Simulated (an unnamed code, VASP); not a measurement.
# Cross-check of Mg2Si between VASP and the unnamed code, part 2 of 2

Aim: how closely do two programs agree when they are given the same cell, functional and k mesh? The structure shown is the end of the unnamed-code relaxation below.

VASP 6.6.1 and the unnamed code.

So far: Set-up; the unnamed code: relaxation, HSE06.

## Step 3: VASP: single point, HSE06

Level of this step: HSE06; plane waves and PAW (Mg, Si) (VASP).

The same cell, functional, mesh and smearing now go to VASP, with its own data sets.

Lines of VASP's logs that name or quote its potential files are left out.

The run reads the wave functions of an earlier VASP run, which isn't shown here.

INCAR reads:

```
SYSTEM = Mg2Si
PREC = Accurate
ENCUT = 400
EDIFF = 1E-06
NELM = 100
ISMEAR = 0
SIGMA = 0.01
LREAL = .FALSE.
ALGO = Normal
LHFCALC = .TRUE.
AEXX = 0.25
GGA = PE
HFSCREEN = 0.208
LASPH = .TRUE.
NBANDS = 10
PRECFOCK = Fast
LORBIT = 11
LWAVE = .FALSE.
LCHARG = .FALSE.
KPAR = 8
ISIF = 2
```

POSCAR reads:

```
Mg2Si
1.0
    0.0000000000      3.1685555397      3.1685555397
    3.1685555397      0.0000000000      3.1685555397
    3.1685555397      3.1685555397      0.0000000000
Mg Si
2 1
Direct
    0.2500000000      0.2500000000      0.2500000000
    0.7500000000      0.7500000000      0.7500000000
    0.0000000000      0.0000000000      0.0000000000
```

KPOINTS reads:

```
Automatic mesh
0
Gamma
6 6 6
0 0 0
```

The projector-augmented-wave data sets are Mg and Si (PBE family, release 64).

Launch:

```console
mpirun -np 8 vasp_std
```

Numbers of over 12 decimals in the logs are rounded to 6 here.

Output:

```text
[banner, memory and clock lines left out]
running    8 mpi-ranks, on    1 nodes
 distrk:  each k-point on    1 cores,    8 groups
 distr:  one band on    1 cores,    1 groups

 POSCAR found type information on POSCAR MgSi
 POSCAR found :  2 types and       3 ions
|                                                                             |
|           W    W    AA    RRRRR   N    N  II  N    N   GGGG   !!!           |
|           W    W   A  A   R    R  NN   N  II  NN   N  G    G  !!!           |
|           W    W  A    A  R    R  N N  N  II  N N  N  G       !!!           |
|           W WW W  AAAAAA  RRRRR   N  N N  II  N  N N  G  GGG   !            |
|           WW  WW  A    A  R   R   N   NN  II  N   NN  G    G                |
|           W    W  A    A  R    R  N    N  II  N    N   GGGG   !!!           |
|                                                                             |
|     For optimal performance we recommend to set                             |
|       NCORE = 2 up to number-of-cores-per-socket                            |
|     NCORE specifies how many cores store one orbital (NPAR=cpu/NCORE).      |
|     This setting can greatly improve the performance of VASP for DFT.       |
|     The default, NCORE=1 might be grossly inefficient on modern             |
|     multi-core architectures or massively parallel machines. Do your        |
|     Unfortunately you need to use the default for GW and RPA                |
|     calculations (for HF NCORE is supported but not extensively tested      |
|     yet).                                                                   |
|                                                                             |

 LDA part: xc-table for (Slater+PW92), standard interpolation
 found WAVECAR, reading the header
 POSCAR, INCAR and KPOINTS ok, starting setup
 FFT: planning ... GRIDC
 FFT: planning ... GRID_SOFT
 FFT: planning ... GRID
 reading WAVECAR
 the WAVECAR file was read successfully
 initial charge from wavefunction
 entering main loop
       N       E                     dE             d eps       ncg     rms          rms(c)
DAV:   1    -0.987456802079E+01   -0.98746E+01   -0.37130E-01   320   0.359E+00    0.243E+00
DAV:   2    -0.987683918502E+01   -0.22712E-02   -0.85211E-03   358   0.654E-01    0.156E+00
DAV:   3    -0.987645911676E+01    0.38007E-03   -0.23691E-04   392   0.100E-01    0.929E-01
DAV:   4    -0.987632200071E+01    0.13712E-03   -0.88224E-05   372   0.476E-02    0.540E-01
DAV:   5    -0.987627750520E+01    0.44496E-04   -0.25052E-05   382   0.273E-02    0.310E-01
DAV:   6    -0.987626062831E+01    0.16877E-04   -0.51950E-06   372   0.134E-02    0.178E-01
DAV:   7    -0.987625450902E+01    0.61193E-05   -0.15295E-06   256   0.762E-03    0.103E-01
DAV:   8    -0.987625218387E+01    0.23251E-05   -0.78708E-07   170   0.596E-03    0.579E-02
DAV:   9    -0.987625138734E+01    0.79653E-06   -0.26413E-07   162   0.359E-03
   1 F= -.98762514E+01 E0= -.98762514E+01  d E =-.122578E-20
```

From OUTCAR (step 3):

```text
ion  position               nearest neighbor table
   1  0.250  0.250  0.250-   3 2.74   3 2.74   3 2.74   3 2.74   2 3.17   2 3.17   2 3.17   2 3.17
                             2 3.17   2 3.17
   2  0.750  0.750  0.750-   3 2.74   3 2.74   3 2.74   3 2.74   1 3.17   1 3.17   1 3.17   1 3.17
                             1 3.17   1 3.17
   3  0.000  0.000  0.000-   2 2.74   2 2.74   2 2.74   1 2.74   2 2.74   1 2.74   1 2.74   1 2.74

  LATTYP: Found a face centered cubic cell.
 ALAT       =     6.3371110794

 Subroutine GETGRP returns: Found 48 space group operations
 (whereof 48 operations were pure point group operations)

The static configuration has the point symmetry O_h .

 Found     16 irreducible k-points:

   k-points           NKPTS =     16   k-points in BZ     NKDIM =    216   number of bands    NBANDS=     10

   dimension x,y,z NGX =    30 NGY =   30 NGZ =   30
   dimension x,y,z NGXF=    60 NGYF=   60 NGZF=   60

   ENCUT  =  400.0 eV  29.40 Ry    5.42 a.u.   7.31  7.31  7.31*2*pi/ulx,y,z

   NELECT =       8.0000    total number of electrons

 k-points in reciprocal lattice and weights: Automatic mesh
   0.00000000  0.00000000  0.00000000       0.005
   0.16666667  0.00000000  0.00000000       0.037
   0.33333333  0.00000000  0.00000000       0.037
   0.50000000  0.00000000  0.00000000       0.019
   0.16666667  0.16666667  0.00000000       0.028
   0.33333333  0.16666667  0.00000000       0.111
   0.50000000  0.16666667  0.00000000       0.111
  -0.33333333  0.16666667  0.00000000       0.111
  -0.16666667  0.16666667  0.00000000       0.056
[...]
-0.33333333  0.33333333  0.16666667       0.111
  -0.33333333  0.50000000  0.16666667       0.056

  exchange ACFDT corr.  =         0.00000000  see jH, gK, PRB 81, 115126

 average (electrostatic) potential at core
       1 -33.8723       2 -33.8723       3 -81.0641

 E-fermi :   3.4516

 k-point     1 :       0.0000    0.0000    0.0000
  band No.  band energies     occupation
      1      -6.8848      2.00000
      2       3.3894      2.00000
      3       3.3894      2.00000
      4       3.3894      2.00000
      5       5.9142      0.00000
      6       6.5289      0.00000
      7       6.5289      0.00000
      8       6.5289      0.00000
      9       9.8047      0.00000
    ...

 k-point     2 :       0.1667    0.0000    0.0000
  band No.  band energies     occupation
      1      -6.6055      2.00000
      2       1.5441      2.00000
      3       3.1207      2.00000
      4       3.1207      2.00000
      5       5.9106      0.00000
      6       6.9652      0.00000
      7       6.9652      0.00000
      8       7.9212      0.00000
      9       8.9986      0.00000
    ...

 k-point     3 :       0.3333    0.0000    0.0000
  band No.  band energies     occupation
      1      -5.8586      2.00000
      2      -0.7813      2.00000
      3       2.7473      2.00000
      4       2.7473      2.00000
      5       5.4075      0.00000
      6       6.7870      0.00000
      7       6.7870      0.00000
      8       9.3174      0.00000
      9       9.9709      0.00000
    ...

  Total       -0.0872145     -0.0872145     -0.0872145     -0.0000000      0.0000000      0.0000000
  in kB       -2.1962672     -2.1962672     -2.1962672     -0.0000000      0.0000000      0.0000000
  external PRESSURE =      -2.1962672 kB  Pullay stress =       0.0000000 kB

  energy-cutoff  :      400.00
  volume of cell :       63.62
      direct lattice vectors                 reciprocal lattice vectors
     0.000000000  3.168555540  3.168555540    -0.157800611  0.157800611  0.157800611
     3.168555540  0.000000000  3.168555540     0.157800611 -0.157800611  0.157800611
     3.168555540  3.168555540  0.000000000     0.157800611  0.157800611 -0.157800611

 POSITION                                       TOTAL-FORCE (eV/Angst)
 -----------------------------------------------------------------------------------
      1.58428      1.58428      1.58428         0.000000      0.000000     -0.000000
      4.75283      4.75283      4.75283        -0.000000     -0.000000      0.000000
      0.00000      0.00000      0.00000        -0.000000     -0.000000      0.000000
 -----------------------------------------------------------------------------------
    total drift:                                0.000007      0.000009      0.000009

  FREE ENERGIE OF THE ION-ELECTRON SYSTEM (eV)
  ---------------------------------------------------
  free  energy   TOTEN  =        -9.8762513873 eV

  energy  without entropy=       -9.8762513873  energy(sigma->0) =       -9.87625139

 total charge
# of ion       s       p       d       tot
------------------------------------------
    1        0.178   0.144   0.024   0.347
    2        0.178   0.144   0.024   0.347
    3        0.762   0.985   0.000   1.747
--------------------------------------------------
tot          1.118   1.274   0.049   2.441

[... 3 further parts left out ...]
```

The run ends at a pressure of -0.22 GPa.

## Step 4: Differences

Known differences besides the potentials themselves: exact exchange at q = 0 is treated differently, which shows on coarse meshes; VASP keeps PBE cores, the unnamed code makes them for the functional; the data sets hold 24 valence electrons in the unnamed code (on its default PAW (the set named soft_2) files) and 8 in VASP; the cutoff is 420 eV in the unnamed code and 400 eV in VASP; the unnamed code's pressure holds a Pulay correction, VASP's none; VASP takes a coarser grid for exact exchange (PRECFOCK = Fast). Total energies have different zeros and are not compared.

The two programs side by side:

| quantity | unnamed code | VASP | difference |
| --- | --- | --- | --- |
| pressure (GPa) | 0.00 | -0.22 | +0.22 |
| gap on the k mesh (eV) | 0.562 | 0.564 | -0.002 |

A gap on the mesh is an upper bound, since the band edges may lie between its points.

## Step 5: Summary of results

```
difference in gap on the k mesh (single point, HSE06) : -0.0018 eV
```

The difference in gap on the k mesh is -0.0018 eV (single point, HSE06), within the 0.08 eV picked in this series as the mark of a large difference. The data sets hold unlike numbers of valence electrons (24 in the unnamed code and 8 in VASP), so part of the differences may come from the potentials. 1 further pair of this series is not shown here. Such differences can come from data sets, numerical settings and the points named under the comparisons, not from the functional's error against experiment.

[Lines on the potential files, build, host, timing and source positions are cut from VASP's logs without a mark.]

[Logs are printed without paths, hosts, clocks, repeated set-up lines and the standing remarks that a program may print on its own settings, such as how far it seeks lower states.]

[Hosts, paths, dates, database ids (printed as entryN), source tags and the programs' standing remarks are cut or masked in the printed files.]

[VASP runs that did not converge can be left out without a line of their own.]
